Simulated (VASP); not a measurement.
A run of VASP 6.6.1:

File INCAR:

```
PREC = Accurate
ENCUT = 600
EDIFF = 1E-7
ISMEAR = 0
SIGMA = 0.1
LREAL = False
LASPH = True
NELM = 100
ALGO = Fast
ISIF = 3
LWAVE = False
LCHARG = False
GGA = PE
IBRION = 2
NSW = 90
EDIFFG = -0.04
```

KPOINTS

```
regular mesh
0
Gamma
  6 6 6
```

The input POSCAR:

```
HfAu2
1.0
   -1.7728551600      1.7728551600      4.3562979700
    1.7728551600     -1.7728551600      4.3562979700
    1.7728551600      1.7728551600     -4.3562979700
Hf Au
1 2
Direct
    0.0000000000      0.0000000000      0.0000000000
    0.6673501100      0.6673501100      0.0000000000
    0.3326498900      0.3326498900      0.0000000000
```

Potentials or basis: VASP PAW PBE potentials, release 64 (Hf_pv, Au).

The run is started by

```sh
$ cat potpaw_PBE.64/Hf_pv/POTCAR potpaw_PBE.64/Au/POTCAR > POTCAR
$ mpirun -np 1 vasp_std > vasp.out
```

Hardware: 1 thread of Intel(R) Xeon(R) Platinum 8375C CPU @ 2.90GHz (Ice Lake), with other jobs on the host.

**Question.** Estimate the wall time of this run.

**Answer.** Wall time 3.9 min on 1 thread of Intel(R) Xeon(R) Platinum 8375C CPU @ 2.90GHz (Ice Lake), on a shared host, peak memory 0.27 GiB. Counts: scf iterations 46, k points 30, ion steps 3.
